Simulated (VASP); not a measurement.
# HfPRu (P-62m) in VASP: notebook

HfPRu is run at these levels: PBEsol; tasks: single point.

Program: VASP 6.6.1. These are calculated values, not measurements. Logs are shortened: lines on timing, memory, paths and dates and some standing lists are left out, and cuts for length are marked.

### Step 1. The cell of the first run

It takes space group P-62m (No. 189, hexagonal). The conventional cell has a = 6.180 Å, b = 6.180 Å, c = 3.627 Å, α = 90.00°, β = 90.00°, γ = 120.00°. Within 3.4 Å of Hf (site symmetry m2m) lie 5 P at 2.57 to 2.60 Å and 6 Ru at 2.76 to 2.88 Å and 4 Hf at 3.22 Å. Within 3.1 Å of P (site symmetry -6) lie 3 Ru at 2.38 Å and 6 Hf at 2.60 Å. P (site symmetry -62m) has 6 Ru at 2.37 Å and 3 Hf at 2.57 Å within 3.1 Å. Within 3.1 Å of Ru (site symmetry m2m) lie 4 P at 2.37 to 2.38 Å and 2 Ru at 2.64 Å and 6 Hf at 2.76 to 2.88 Å.

### Step 2. Single point, PBEsol (13.33 Å³/atom)

Input file INCAR:

```
PREC = Accurate
ENCUT = 520
EDIFF = 1E-7
ISMEAR = 0
SIGMA = 0.1
LREAL = False
LASPH = True
NELM = 80
ALGO = Normal
ISIF = 2
LWAVE = False
LCHARG = True
GGA = PS
LELF = True
LVHAR = True
NBANDS = 54
```

Input file KPOINTS:

```
Automatic mesh
0
Gamma
  6 6 10
```

Input file POSCAR:

```
HfPRu
1.0
    6.1797987283      0.0000000000      0.0000000000
   -3.0898993641      5.3518626890      0.0000000000
    0.0000000000      0.0000000000      3.6268912434
Hf P Ru
3 3 3
Direct
    0.0000000000      0.5833631531      0.5000000000
    0.4166368469      0.4166368469      0.5000000000
    0.5833631531      0.0000000000      0.5000000000
    0.6666666667      0.3333333333      0.0000000000
    0.3333333333      0.6666666667      0.0000000000
    0.0000000000      0.0000000000      0.5000000000
    0.2462875223      0.0000000000      0.0000000000
    0.7537124777      0.7537124777      0.0000000000
    0.0000000000      0.2462875223      0.0000000000
```

Potentials or basis: VASP PAW PBE potentials, release 64 (Hf_pv, P, Ru_pv).

Command:

```console
cat potpaw_PBE.64/Hf_pv/POTCAR potpaw_PBE.64/P/POTCAR potpaw_PBE.64/Ru_pv/POTCAR > POTCAR
mpirun -np 1 vasp_std > vasp.out
```

OUTCAR:

```text
PREC = Accurate
   ENCUT = 520
   EDIFF = 1E-7
   ISMEAR = 0
   LREAL = False
   LASPH = True
   NELM = 80
   ISIF = 2
   GGA = PS

 ion  position               nearest neighbor table
   1  0.000  0.583  0.500-   6 2.57   5 2.60   5 2.60   4 2.60   4 2.60   9 2.76   9 2.76   8 2.88
                             8 2.88   7 2.88   7 2.88   2 3.22   2 3.22   3 3.22   3 3.22
   2  0.417  0.417  0.500-   6 2.57   5 2.60   5 2.60   4 2.60   4 2.60   8 2.76   8 2.76   7 2.88
                             7 2.88   9 2.88   9 2.88   3 3.22   1 3.22   3 3.22   1 3.22
   3  0.583  0.000  0.500-   6 2.57   4 2.60   4 2.60   5 2.60   5 2.60   7 2.76   7 2.76   8 2.88
                             8 2.88   9 2.88   9 2.88   2 3.22   2 3.22   1 3.22   1 3.22
   4  0.667  0.333  0.000-   9 2.38   7 2.38   8 2.38   3 2.60   3 2.60   1 2.60   1 2.60   2 2.60
                             2 2.60
   5  0.333  0.667  0.000-   7 2.38   9 2.38   8 2.38   1 2.60   1 2.60   3 2.60   3 2.60   2 2.60
                             2 2.60
   6  0.000  0.000  0.500-   9 2.37   9 2.37   7 2.37   7 2.37   8 2.37   8 2.37   1 2.57   3 2.57
                             2 2.57
   7  0.246  0.000  0.000-   6 2.37   6 2.37   5 2.38   4 2.38   9 2.64   8 2.64   3 2.76   3 2.76
                             2 2.88   2 2.88   1 2.88   1 2.88
   8  0.754  0.754  0.000-   6 2.37   6 2.37   4 2.38   5 2.38   9 2.64   7 2.64   2 2.76   2 2.76
                             3 2.88   3 2.88   1 2.88   1 2.88
   9  0.000  0.246  0.000-   6 2.37   6 2.37   4 2.38   5 2.38   7 2.64   8 2.64   1 2.76   1 2.76
                             2 2.88   2 2.88   3 2.88   3 2.88

  LATTYP: Found a hexagonal cell.
 ALAT       =     6.1797987283
 C/A-ratio  =     0.5868947199

  Lattice vectors:

 A1 = (   6.1797987283,   0.0000000000,   0.0000000000)
 A2 = (  -3.0898993641,   5.3518626890,   0.0000000000)
 A3 = (   0.0000000000,   0.0000000000,   3.6268912434)

Analysis of symmetry for initial positions (statically):
=====================================================================
 Subroutine PRICEL returns:
 Original cell was already a primitive cell.

 Routine SETGRP: Setting up the symmetry group for a
 hexagonal supercell.

 Subroutine GETGRP returns: Found 12 space group operations
 (whereof 12 operations were pure point group operations)
 out of a pool of 24 trial point group operations.

The static configuration has the point symmetry D_3h.

Analysis of symmetry for dynamics (positions and initial velocities):
=====================================================================
 Subroutine PRICEL returns:
 Original cell was already a primitive cell.

 Routine SETGRP: Setting up the symmetry group for a
 hexagonal supercell.

 Subroutine GETGRP returns: Found 12 space group operations
 (whereof 12 operations were pure point group operations)
 out of a pool of 24 trial point group operations.

The dynamic configuration has the point symmetry D_3h.

 Subroutine INISYM returns: Found 12 space group operations
 (whereof 12 operations are pure point group operations),
 and found     1 'primitive' translations

----------------------------------------------------------------------------------------

                                     Primitive cell

  volume of cell :     119.9537

  direct lattice vectors                    reciprocal lattice vectors
     6.179798728  0.000000000  0.000000000     0.161817568  0.093425416  0.000000000
    -3.089899364  5.351862689  0.000000000     0.000000000  0.186850833  0.000000000
     0.000000000  0.000000000  3.626891243     0.000000000  0.000000000  0.275718221

  length of vectors
     6.179798728  6.179798728  3.626891243     0.186850833  0.186850833  0.275718221

  position of ions in fractional coordinates (direct lattice)
     0.000000000  0.583363153  0.500000000
     0.416636847  0.416636847  0.500000000
     0.583363153  0.000000000  0.500000000
     0.666666667  0.333333333  0.000000000
     0.333333333  0.666666667  0.000000000
     0.000000000  0.000000000  0.500000000
     0.246287522  0.000000000  0.000000000
     0.753712478  0.753712478  0.000000000
     0.000000000  0.246287522  0.000000000

  ion indices of the primitive-cell ions
   primitive index   ion index
                 1           1
                 2           2
                 3           3
                 4           4
                 5           5
                 6           6
                 7           7
                 8           8
                 9           9

----------------------------------------------------------------------------------------

 KPOINTS: Automatic mesh

Automatic generation of k-mesh.
 Grid dimensions read from file:
 generate k-points for:    6    6   10

 Generating k-lattice:

  Cartesian coordinates                     Fractional coordinates (reciprocal lattice)
     0.026969595  0.015570903  0.000000000     0.166666667  0.000000000  0.000000000
[... 36 lines left out ...]
   ISTART =      0    job   : 0-new  1-cont  2-samecut
   ICHARG =      2    charge: 1-file 2-atom 10-const
   ISPIN  =      1    spin polarized calculation?
   LNONCOLLINEAR =      F non collinear calculations
   LSORBIT =      F    spin-orbit coupling
   LASPH  =      T    aspherical Exc in radial PAW
   ENCUT  =  520.0 eV  38.22 Ry    6.18 a.u.  11.49 11.49  6.74*2*pi/ulx,y,z
   NELM   =     80;   NELMIN=  2; NELMDL= -5     # of ELM steps
   EDIFF  = 0.1E-06   stopping-criterion for ELM
   LREAL  =      F    real-space projection
   EDIFFG = 0.1E-05   stopping-criterion for IOM
   NSW    =      0    number of steps for IOM
   IBRION =     -1    ionic relax: 0-MD 1-quasi-New 2-CG
   NFREE  =      0    steps in history (QN), initial steepest desc. (CG)
   ISIF   =      2    stress and relaxation
   ISYM   =      2    0-nonsym 1-usesym 2-fastsym
   POTIM  = 0.5000    time-step for ionic-motion
   TEBEG  =    0.0;   TEEND  =   0.0 temperature during run
   PSTRESS=    0.0 pullay stress
   NELECT =      87.0000    total number of electrons
   NUPDOWN=      -1.0000    fix difference up-down
   EMIN   =  10.00;   EMAX   =-10.00  energy-range for DOS
   EFERMI =   0.00;   METHOD = LEGACY
   ISMEAR =     0;   SIGMA  =   0.10  broadening in eV -4-tet -1-fermi 0-gaus
   EFERMI_NEDOS =   21; number of points for ismear=-14 and -15
   IALGO  =     38    algorithm
   IMIX   =      4    mixing-type and parameters
     AMIX     =   0.40;   BMIX     =  1.00
     AMIX_MAG =   1.60;   BMIX_MAG =  1.00
  volume/ion in A,a.u.               =      13.33        89.94
  Fermi-wavevector in a.u.,A,eV,Ry     =   1.470878  2.779556 29.435959  2.163482
  Thomas-Fermi vector in A             =   2.586082
   LORBIT       =      0    0 simple, 1 ext, 2 COOP (PROOUT), +10 PAW based schemes
   GGA     = PS    functional components
   LHFCALC =     F    Hartree Fock is set to
   AEXX    =    0.0000 exact exchange contribution
   IVDW    =     0    specifies the selected vdW correction
   LEPSILON=     F    determine dielectric tensor
   LRPA    =     F    only Hartree local field effects (RPA)
 non-spin polarized calculation
 Gauss-broadening in eV      SIGMA  =   0.10
  energy-cutoff  :      520.00
  volume of cell :      119.95
 maximum number of plane-waves:      3254
 NGX is ok and might be reduce to    48
   NGX = 23   NGY = 23   NGZ = 13

 number of electron      86.9999999 magnetization

 Free energy of the ion-electron system (eV)
  ---------------------------------------------------
  ext. energy  EPLUGINS =         0.00000000
  ---------------------------------------------------
  free energy    TOTEN  =       -88.76604615 eV

  energy without entropy =      -88.73319707  energy(sigma->0) =      -88.74962161

 E-fermi :  11.3014     XC(G=0): -13.4028

 val. band max:       11.2989549944   @ k =   0.5000   0.0000   0.3000
 cond. band min:      11.3089950977   @ k =   0.3333   0.1667   0.3000
 fundamental gap:      0.0100401033
 Fermi energy:        11.3014375584

 k-point     1 :       0.0000    0.0000    0.0000
  band No.  band energies     occupation
      1     -32.0465      2.00000
      2     -31.7370      2.00000
      3     -31.7370      2.00000
      4     -31.5035      2.00000
      5     -31.5035      2.00000
      6     -31.4554      2.00000
[... 46 lines left out ...]
     53      14.7279      0.00000
     54      15.1652      0.00000
[... 1309 lines left out ...]
     53      15.2704      0.00000
     54      15.7131      0.00000

 [... further k-points ...]

------------------------ aborting loop because EDIFF is reached ----------------------------------------

  FORCE on cell =-STRESS in cart. coord.  units (eV):
  Direction    XX          YY          ZZ          XY          YZ          ZX
  --------------------------------------------------------------------------------------
  -------------------------------------------------------------------------------------
  Total       20.4648990     20.4648990     20.3472295      0.0000000      0.0000000      0.0000000
  in kB      273.3419965    273.3419965    271.7703286      0.0000000      0.0000000      0.0000000
  external PRESSURE =     272.8181072 kB  Pullay stress =       0.0000000 kB

 VOLUME and BASIS-vectors are now :
 -----------------------------------------------------------------------------
  energy-cutoff  :      520.00
  volume of cell :      119.95
      direct lattice vectors                 reciprocal lattice vectors
     6.179798728  0.000000000  0.000000000     0.161817568  0.093425416  0.000000000
    -3.089899364  5.351862689  0.000000000     0.000000000  0.186850833  0.000000000
     0.000000000  0.000000000  3.626891243     0.000000000  0.000000000  0.275718221

 POSITION                                       TOTAL-FORCE (eV/Angst)
 -----------------------------------------------------------------------------------
     -1.80253      3.12208      1.81345         0.004580     -0.007934      0.000000
      1.28737      2.22978      1.81345         0.004580      0.007934      0.000000
      3.60507      0.00000      1.81345        -0.009161      0.000000      0.000000
      3.08990      1.78395      0.00000         0.000000      0.000000      0.000000
     -0.00000      3.56791      0.00000         0.000000      0.000000      0.000000
      0.00000      0.00000      1.81345         0.000000      0.000000      0.000000
      1.52201      0.00000      0.00000         0.048091      0.000000     -0.000000
      2.32890      4.03377      0.00000        -0.024046     -0.041648      0.000000
     -0.76100      1.31810      0.00000        -0.024046      0.041648      0.000000
 -----------------------------------------------------------------------------------
    total drift:                                0.000000      0.000000      0.000000

  FREE ENERGIE OF THE ION-ELECTRON SYSTEM (eV)
  ---------------------------------------------------
  free  energy   TOTEN  =       -88.7660461543 eV

  energy  without entropy=      -88.7331970685  energy(sigma->0) =      -88.74962161
```

Wall time 4.9 min (1 thread of Intel Xeon Platinum 8488C (Sapphire Rapids), shared host); peak memory 0.38 GiB.

Results:

- Free energy: -88.7660 eV
- Pressure: 27.3 GPa
- Largest force: 0.048 eV/Å
- Band gap on the k mesh: zero (an odd number of electrons rules out a gap without spin polarisation)

Forces on the atoms (eV/Å):
```
Hf   0.005 -0.008  0.000
Hf   0.005  0.008  0.000
Hf  -0.009  0.000  0.000
P    0.000  0.000  0.000
P    0.000  0.000  0.000
P    0.000  0.000  0.000
Ru   0.048  0.000  0.000
Ru  -0.024 -0.042  0.000
Ru  -0.024  0.042  0.000
```

Stress tensor (GPa, compression positive):
```
27.33  0.00  0.00
 0.00 27.33  0.00
 0.00  0.00 27.18
```

Levels at points of the mesh, in eV from the Fermi level:
```tsv
k point	band 40	band 41	band 42	band 43	band 44	band 45	band 46	band 47	band 48	band 49
(0.00, 0.00, 0.00)	-2.43	-0.57	-0.08	-0.08	0.08	0.50	1.03	1.03	1.45	1.84
(0.50, 0.00, 0.00)	-1.71	-1.39	-0.68	-0.60	-0.15	0.05	1.18	1.24	1.82	2.05
(0.00, 0.00, 0.50)	-1.67	-1.67	-1.39	-0.88	-0.88	0.70	1.46	1.46	1.77	1.77
(0.50, 0.00, 0.50)	-1.90	-1.78	-1.72	-1.25	-1.16	0.59	1.35	2.45	2.53	2.66
```

Caveat: the cell stands under pressure; the PAW data sets were made with another functional, which shifts forces and pressure a little; spin-orbit coupling is left out, which moves the levels of the heavy elements.

### Step 3. Single point, PBEsol

This run uses another cell than the first one, of 14.84 Å³/atom.

Input file INCAR:

```
PREC = Accurate
ENCUT = 520
EDIFF = 1E-7
ISMEAR = 0
SIGMA = 0.1
LREAL = False
LASPH = True
NELM = 100
ALGO = Normal
ISIF = 2
LWAVE = False
LCHARG = False
GGA = PS
NBANDS = 54
```

Input file KPOINTS:

```
regular mesh
0
Gamma
  6 6 10
```

Input file POSCAR:

```
HfPRu
1.0
    6.3982067545      0.0000000000      0.0000000000
   -3.1991033772      5.5410095881      0.0000000000
    0.0000000000      0.0000000000      3.7674851200
Hf P Ru
3 3 3
Direct
    0.0000000000      0.5839535139      0.5000000000
    0.4160464861      0.4160464861      0.5000000000
    0.5839535139      0.0000000000      0.5000000000
    0.6666666667      0.3333333333      0.0000000000
    0.3333333333      0.6666666667      0.0000000000
    0.0000000000      0.0000000000      0.5000000000
    0.2454373794      0.0000000000      0.0000000000
    0.7545626206      0.7545626206      0.0000000000
    0.0000000000      0.2454373794      0.0000000000
```

Potentials or basis: VASP PAW PBE potentials, release 64 (Hf_pv, P, Ru_pv).

Command:

```console
cat potpaw_PBE.64/Hf_pv/POTCAR potpaw_PBE.64/P/POTCAR potpaw_PBE.64/Ru_pv/POTCAR > POTCAR
mpirun -np 1 vasp_std > vasp.out
```

It took 5 min on 1 thread of Intel Xeon Platinum 8488C (Sapphire Rapids), shared host; peak memory 0.39 GiB.

The run converged. Its results:

```yaml
Free_energy: -89.6562 eV
Pressure: -3.6 GPa
Largest_force: 0.036 eV/Å
Band_gap_on_the_k_mesh: zero (an odd number of electrons rules out a gap without spin polarisation)
```

Forces on the atoms (eV/Å):
```
Hf   0.000  0.000  0.000
Hf   0.000  0.000  0.000
Hf   0.000  0.000  0.000
P    0.000  0.000  0.000
P    0.000  0.000  0.000
P    0.000  0.000  0.000
Ru   0.036  0.000  0.000
Ru  -0.018 -0.031  0.000
Ru  -0.018  0.031  0.000
```

Levels at points of the mesh, in eV from the Fermi level:
| k point | band 41 | band 42 | band 43 | band 44 | band 45 | band 46 | band 47 | band 48 |
| --- | --- | --- | --- | --- | --- | --- | --- | --- |
| (0.00, 0.00, 0.00) | -0.48 | -0.06 | -0.06 | 0.01 | 0.39 | 0.83 | 0.98 | 0.98 |
| (0.50, 0.00, 0.00) | -1.30 | -0.53 | -0.53 | -0.16 | 0.00 | 1.04 | 1.12 | 1.65 |
| (0.00, 0.00, 0.50) | -1.47 | -1.21 | -0.79 | -0.79 | 0.56 | 1.39 | 1.39 | 1.56 |
| (0.50, 0.00, 0.50) | -1.60 | -1.48 | -1.12 | -1.03 | 0.55 | 1.17 | 2.19 | 2.25 |

Caveat: the cell stands under tension; the PAW data sets were made with another functional, which shifts forces and pressure a little; spin-orbit coupling is left out, which moves the levels of the heavy elements.

### Step 4. Single point, PBEsol (16.11 Å³/atom)

This run uses another cell than the first one, of 16.11 Å³/atom.

Input file INCAR:

```
SYSTEM = HfPRu
PREC = Accurate
ENCUT = 520
EDIFF = 1E-7
ISMEAR = 0
SIGMA = 0.1
LREAL = .FALSE.
LASPH = .TRUE.
NELM = 80
ALGO = Normal
ISIF = 2
LWAVE = .FALSE.
LCHARG = .FALSE.
GGA = PS
NBANDS = 54
```

Input file KPOINTS:

```
Automatic mesh
0
G
  6 6 10
  0 0 0
```

Input file POSCAR:

```
HfPRu
1.0
    6.5717191201      0.0000000000      0.0000000000
   -3.2858595600      5.6912757046      0.0000000000
    0.0000000000      0.0000000000      3.8768277091
Hf P Ru
3 3 3
Direct
    0.0000000000      0.5850114046      0.5000000000
    0.4149885954      0.4149885954      0.5000000000
    0.5850114046      0.0000000000      0.5000000000
    0.6666666667      0.3333333333      0.0000000000
    0.3333333333      0.6666666667      0.0000000000
    0.0000000000      0.0000000000      0.5000000000
    0.2447262540      0.0000000000      0.0000000000
    0.7552737460      0.7552737460      0.0000000000
    0.0000000000      0.2447262540      0.0000000000
```

Command:

```console
cat potpaw_PBE.64/Hf_pv/POTCAR potpaw_PBE.64/P/POTCAR potpaw_PBE.64/Ru_pv/POTCAR > POTCAR
mpirun -np 1 vasp_std > vasp.out
```

Wall time 5.5 min (1 thread of Intel Xeon Platinum 8488C (Sapphire Rapids), shared host); peak memory 0.44 GiB.

The run converged. Its results:

* Free energy: -88.8186 eV
* Pressure: -18.8 GPa
* Largest force: 0.021 eV/Å
* Band gap on the k mesh: zero (an odd number of electrons rules out a gap without spin polarisation)

Forces on the atoms (eV/Å):
```
Hf   0.001 -0.002  0.000
Hf   0.001  0.002  0.000
Hf  -0.002  0.000  0.000
P    0.000  0.000  0.000
P    0.000  0.000  0.000
P    0.000  0.000  0.000
Ru   0.021  0.000  0.000
Ru  -0.010 -0.018  0.000
Ru  -0.010  0.018  0.000
```

Stress tensor (GPa, compression positive):
```
-18.77   0.00   0.00
  0.00 -18.77   0.00
  0.00   0.00 -18.89
```

Levels at points of the mesh, in eV from the Fermi level:
```csv
k point,band 41,band 42,band 43,band 44,band 45,band 46,band 47,band 48
"(0.00, 0.00, 0.00)",-0.40,-0.06,-0.06,-0.02,0.32,0.37,0.94,0.94
"(0.50, 0.00, 0.00)",-1.18,-0.49,-0.43,-0.17,-0.01,0.92,1.03,1.46
"(0.00, 0.00, 0.50)",-1.32,-1.09,-0.72,-0.72,0.47,1.32,1.32,1.41
"(0.50, 0.00, 0.50)",-1.46,-1.32,-1.01,-0.94,0.52,1.03,2.00,2.05
```

Caveat: the cell stands under tension; the PAW data sets were made with another functional, which shifts forces and pressure a little; spin-orbit coupling is left out, which moves the levels of the heavy elements.

### Step 5. The runs side by side

| cell | gap on the mesh (eV) | pressure (GPa) | largest force (eV/Å) |
| --- | --- | --- | --- |
| a = 6.180, b = 6.180, c = 3.627 Å, angles 90.0, 90.0, 120.0°, 9 atoms, atomic positions A | none | 27.3 | 0.05 |
| a = 6.398, b = 6.398, c = 3.767 Å, angles 90.0, 90.0, 120.0°, 9 atoms, atomic positions B | none | -3.6 | 0.04 |
| a = 6.572, b = 6.572, c = 3.877 Å, angles 90.0, 90.0, 120.0°, 9 atoms, atomic positions C | none | -18.8 | 0.02 |

Alike in all rows: task single point; level PBEsol; potentials or basis VASP PAW PBE potentials, release 64 (Hf_pv, P, Ru_pv); no spin polarisation; k mesh 6 × 6 × 10; cutoff (eV) 520; smearing gaussian 0.1 eV.

Caveats: the PAW data sets were made with another functional, which shifts forces and pressure a little; spin-orbit coupling is left out, which moves the levels of the heavy elements; the cell stands under tension (at least some runs); the cell stands under pressure (at least some runs).

Absolute energies hang on the potentials; compare differences alone.
